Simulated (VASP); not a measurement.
# ZnPt (P4/mmm) in VASP: notebook, part 2 of 2

VASP 6.6.1. Earlier steps stand in the parts before.

### 3 Electric field gradients, PBEsol (14.25 Å³/atom)

This run uses another cell than the first one, of 14.25 Å³/atom.

Input file INCAR:

```
SYSTEM = ZnPt
PREC = Accurate
ENCUT = 520
EDIFF = 1E-8
ISMEAR = -1
SIGMA = 0.05
LREAL = .False.
LASPH = .True.
NELM = 100
ALGO = Normal
ISIF = 2
LWAVE = .False.
LCHARG = .False.
GGA = PS
LEFG = .True.
NBANDS = 18
```

Input file KPOINTS:

```
regular mesh
0
Gamma
  11 11 9
  0 0 0
```

Input file POSCAR:

```
ZnPt
1.0
    2.8544213331      0.0000000000      0.0000000000
    0.0000000000      2.8544213331      0.0000000000
    0.0000000000      0.0000000000      3.4982607819
Zn Pt
1 1
Direct
    0.5000000000      0.5000000000      0.5000000000
    0.0000000000      0.0000000000      0.0000000000
```

Potentials or basis: VASP PAW PBE potentials, release 64 (Zn, Pt).

On the command line:

```bash
$ cat potpaw_PBE.64/Zn/POTCAR potpaw_PBE.64/Pt/POTCAR > POTCAR
$ mpirun -np 1 vasp_std > vasp.out
```

OUTCAR:

```text
SYSTEM = ZnPt
   PREC = Accurate
   ENCUT = 520
   EDIFF = 1E-8
   ISMEAR = -1
   LREAL = .False.
   LASPH = .True.
   NELM = 100
   ISIF = 2
   GGA = PS

 ion  position               nearest neighbor table
   1  0.500  0.500  0.500-   2 2.67   2 2.67   2 2.67   2 2.67   2 2.67   2 2.67   2 2.67   2 2.67

   2  0.000  0.000  0.000-   1 2.67   1 2.67   1 2.67   1 2.67   1 2.67   1 2.67   1 2.67   1 2.67

  LATTYP: Found a simple tetragonal cell.
 ALAT       =     2.8544213331
 C/A-ratio  =     1.2255586592

  Lattice vectors:

 A1 = (   2.8544213331,   0.0000000000,   0.0000000000)
 A2 = (   0.0000000000,   2.8544213331,   0.0000000000)
 A3 = (   0.0000000000,   0.0000000000,   3.4982607819)

Analysis of symmetry for initial positions (statically):
=====================================================================
 Subroutine PRICEL returns:
 Original cell was already a primitive cell.

 Routine SETGRP: Setting up the symmetry group for a
 simple tetragonal supercell.

 Subroutine GETGRP returns: Found 16 space group operations
 (whereof 16 operations were pure point group operations)
 out of a pool of 16 trial point group operations.

The static configuration has the point symmetry D_4h.

Analysis of symmetry for dynamics (positions and initial velocities):
=====================================================================
 Subroutine PRICEL returns:
 Original cell was already a primitive cell.

 Routine SETGRP: Setting up the symmetry group for a
 simple tetragonal supercell.

 Subroutine GETGRP returns: Found 16 space group operations
 (whereof 16 operations were pure point group operations)
 out of a pool of 16 trial point group operations.

The dynamic configuration has the point symmetry D_4h.

 Subroutine INISYM returns: Found 16 space group operations
 (whereof 16 operations are pure point group operations),
 and found     1 'primitive' translations

----------------------------------------------------------------------------------------

                                     Primitive cell

  volume of cell :      28.5029

  direct lattice vectors                    reciprocal lattice vectors
     2.854421333  0.000000000  0.000000000     0.350333705  0.000000000  0.000000000
     0.000000000  2.854421333  0.000000000     0.000000000  0.350333705  0.000000000
     0.000000000  0.000000000  3.498260782     0.000000000  0.000000000  0.285856333

  length of vectors
     2.854421333  2.854421333  3.498260782     0.350333705  0.350333705  0.285856333

  position of ions in fractional coordinates (direct lattice)
     0.500000000  0.500000000  0.500000000
     0.000000000  0.000000000  0.000000000

  ion indices of the primitive-cell ions
   primitive index   ion index
                 1           1
                 2           2

----------------------------------------------------------------------------------------

 KPOINTS: regular mesh

Automatic generation of k-mesh.
 Grid dimensions read from file:
 generate k-points for:   11   11    9

 Generating k-lattice:
[... 64 lines left out ...]
   EDIFFG = 0.1E-06   stopping-criterion for IOM
   NSW    =      0    number of steps for IOM
   IBRION =     -1    ionic relax: 0-MD 1-quasi-New 2-CG
   NFREE  =      0    steps in history (QN), initial steepest desc. (CG)
   ISIF   =      2    stress and relaxation
   ISYM   =      2    0-nonsym 1-usesym 2-fastsym
   POTIM  = 0.5000    time-step for ionic-motion
   TEBEG  =    0.0;   TEEND  =   0.0 temperature during run
   PSTRESS=    0.0 pullay stress
   NELECT =      22.0000    total number of electrons
   NUPDOWN=      -1.0000    fix difference up-down
   EMIN   =  10.00;   EMAX   =-10.00  energy-range for DOS
   EFERMI =   0.00;   METHOD = LEGACY
   ISMEAR =    -1;   SIGMA  =   0.05  broadening in eV -4-tet -1-fermi 0-gaus
   EFERMI_NEDOS =   21; number of points for ismear=-14 and -15
   IALGO  =     38    algorithm
   IMIX   =      4    mixing-type and parameters
     AMIX     =   0.40;   BMIX     =  1.00
     AMIX_MAG =   1.60;   BMIX_MAG =  1.00
  volume/ion in A,a.u.               =      14.25        96.17
  Fermi-wavevector in a.u.,A,eV,Ry     =   1.501711  2.837822 30.682975  2.255135
  Thomas-Fermi vector in A             =   2.613046
   LORBIT       =      0    0 simple, 1 ext, 2 COOP (PROOUT), +10 PAW based schemes
   GGA     = PS    functional components
   LHFCALC =     F    Hartree Fock is set to
   AEXX    =    0.0000 exact exchange contribution
   IVDW    =     0    specifies the selected vdW correction
   LEPSILON=     F    determine dielectric tensor
   LRPA    =     F    only Hartree local field effects (RPA)
 non-spin polarized calculation
  energy-cutoff  :      520.00
  volume of cell :       28.50
 maximum number of plane-waves:       782
 NGX is ok and might be reduce to    24
   NGX = 11   NGY = 11   NGZ = 13

 number of electron      22.0000013 magnetization

 Free energy of the ion-electron system (eV)
  ---------------------------------------------------
  ext. energy  EPLUGINS =         0.00000000
  ---------------------------------------------------
  free energy    TOTEN  =        -9.67114850 eV

  energy without entropy =       -9.66568785  energy(sigma->0) =       -9.66841817

 E-fermi :   7.2715     XC(G=0): -13.0297

 val. band max:        7.2580010667   @ k =   0.4545   0.4545   0.1111
 cond. band min:       7.2715907789   @ k =   0.4545   0.4545   0.3333
 fundamental gap:      0.0135897122
 Fermi energy:         7.2714956505

 k-point     1 :       0.0000    0.0000    0.0000
  band No.  band energies     occupation
      1      -3.1557      2.00000
      2      -0.3937      2.00000
      3      -0.3359      2.00000
      4       0.4388      2.00000
      5       0.4388      2.00000
      6       0.6751      2.00000
[... 481 lines left out ...]
      5       0.4823      2.00000
      6       0.6249      2.00000
[... 10 lines left out ...]
     17      24.4180      0.00000
     18      25.6040      0.00000

 [... further k-points ...]
[... 5 lines left out ...]
  --------------------------------------------------------------------------------------
  -------------------------------------------------------------------------------------
  Total       -0.6570266     -0.6570266     -0.6469313      0.0000000     -0.0000000      0.0000000
  in kB      -36.9322011    -36.9322011    -36.3647315      0.0000000     -0.0000000      0.0000000
  external PRESSURE =     -36.7430445 kB  Pullay stress =       0.0000000 kB

 VOLUME and BASIS-vectors are now :
 -----------------------------------------------------------------------------
  energy-cutoff  :      520.00
  volume of cell :       28.50
      direct lattice vectors                 reciprocal lattice vectors
     2.854421333  0.000000000  0.000000000     0.350333705  0.000000000  0.000000000
     0.000000000  2.854421333  0.000000000     0.000000000  0.350333705  0.000000000
     0.000000000  0.000000000  3.498260782     0.000000000  0.000000000  0.285856333

 POSITION                                       TOTAL-FORCE (eV/Angst)
 -----------------------------------------------------------------------------------
      1.42721      1.42721      1.74913         0.000000      0.000000      0.000000
      0.00000      0.00000      0.00000         0.000000      0.000000      0.000000
 -----------------------------------------------------------------------------------
    total drift:                                0.000000      0.000000     -0.000000

  FREE ENERGIE OF THE ION-ELECTRON SYSTEM (eV)
  ---------------------------------------------------
  free  energy   TOTEN  =        -9.6711484950 eV

  energy  without entropy=       -9.6656878540  energy(sigma->0) =       -9.66841817

 Electric field gradients (V/A^2)
---------------------------------------------------------------------
 ion       V_xx      V_yy      V_zz      V_xy      V_xz      V_yz
---------------------------------------------------------------------
   1      10.073    10.073   -20.146    -0.000     0.000    -0.000
   2     -94.585   -94.585   189.170     0.000    -0.000    -0.000
---------------------------------------------------------------------

 Electric field gradients after diagonalization (V/A^2)
 (convention: |V_zz| > |V_xx| > |V_yy|)
----------------------------------------------------------------------
 ion       V_xx      V_yy      V_zz     asymmetry (V_yy - V_xx)/ V_zz
----------------------------------------------------------------------
   1      10.073    10.073   -20.146       0.000
   2     -94.585   -94.585   189.170       0.000
----------------------------------------------------------------------

           NMR quadrupolar parameters

 Cq : quadrupolar parameter    Cq=e*Q*V_zz/h
 eta: asymmetry parameters     (V_yy - V_xx)/ V_zz
 Q  : nuclear electric quadrupole moment in mb (millibarn)
----------------------------------------------------------------------
 ion       Cq(MHz)       eta       Q (mb)
----------------------------------------------------------------------
   1      -0.049       0.000       1.000
   2       0.457       0.000       1.000
----------------------------------------------------------------------
```

OSZICAR:

```text
N       E                     dE             d eps       ncg     rms          rms(c)
DAV:   1     0.118588269583E+03    0.11859E+03   -0.11039E+04  3956   0.164E+03
DAV:   2    -0.461613539464E+01   -0.12320E+03   -0.11700E+03  3872   0.305E+02
DAV:   3    -0.100996596843E+02   -0.54835E+01   -0.54248E+01  4180   0.671E+01
DAV:   4    -0.101512628815E+02   -0.51603E-01   -0.51580E-01  4200   0.575E+00
DAV:   5    -0.101519109032E+02   -0.64802E-03   -0.64801E-03  4062   0.702E-01    0.104E+01
DAV:   6    -0.972064733825E+01    0.43126E+00   -0.10865E+00  4272   0.191E+01    0.540E+00
DAV:   7    -0.968128355153E+01    0.39364E-01   -0.47023E-02  5286   0.308E+00    0.242E+00
DAV:   8    -0.967131166039E+01    0.99719E-02   -0.11749E-02  4126   0.110E+00    0.191E-01
DAV:   9    -0.967117067471E+01    0.14099E-03   -0.50131E-04  4692   0.574E-01    0.806E-02
DAV:  10    -0.967114864777E+01    0.22027E-04   -0.12850E-04  4012   0.903E-02    0.210E-02
DAV:  11    -0.967114846568E+01    0.18209E-06   -0.96179E-06  4360   0.277E-02    0.429E-03
DAV:  12    -0.967114846879E+01   -0.31096E-08   -0.60193E-07  4686   0.111E-02    0.125E-03
DAV:  13    -0.967114850977E+01   -0.40985E-07   -0.94341E-08  4090   0.280E-03    0.487E-04
DAV:  14    -0.967114849664E+01    0.13134E-07   -0.36723E-09  2056   0.691E-04    0.101E-04
DAV:  15    -0.967114849505E+01    0.15903E-08   -0.82327E-10  2022   0.572E-04
   1 F= -.96711485E+01 E0= -.96684182E+01  d E =-.546064E-02
```

stdout:

```text
POSCAR found type information on POSCAR ZnPt
 POSCAR found :  2 types and       2 ions
 scaLAPACK will be used
 -----------------------------------------------------------------------------
|                                                                             |
|                                                                             |
|     You enforced a specific xc type in the INCAR file but a different       |
|     I HOPE YOU KNOW WHAT YOU ARE DOING!                                     |
|                                                                             |
 -----------------------------------------------------------------------------

 LDA part: xc-table for (Slater+PW92), standard interpolation
 POSCAR, INCAR and KPOINTS ok, starting setup
 FFT: planning ... GRIDC
 FFT: planning ... GRID_SOFT
 FFT: planning ... GRID
 WAVECAR not read
 entering main loop
ion   1

ion   2
```

It took 39 s on 1 thread of Intel Xeon Platinum 8259CL at 2.50GHz (Skylake/Cascade Lake), shared host; peak memory 0.19 GiB.

What came out:

```
Free energy                             : -9.6711 eV
Pressure                                : -3.7 GPa
Band gap on the k mesh                  : zero (bands 11 and 12 overlap by 4.25 eV)
Largest electric field gradient by atom : Zn -20.1; Pt +189.2 V/Å²
```

Levels at points of the mesh, in eV from the Fermi level:
```tsv
k point	band 9	band 10	band 11	band 12	band 13	band 14
(0.00, 0.00, 0.00)	-1.44	-1.44	-0.86	2.49	8.46	8.46
```

Electric field gradients, principal values (V/Å²):
```
atom    least   middle  greatest (by size)
1 Zn   10.073   10.073             -20.146
2 Pt  -94.585  -94.585             189.170
```

Caveat: the cell stands under tension; without QUAD_EFG the Cq values of the log hold for a quadrupole moment of 1 mb, not for the nuclei; the PAW data sets were made with another functional, which shifts forces and pressure a little; spin-orbit coupling is left out, which moves the levels of the heavy elements.
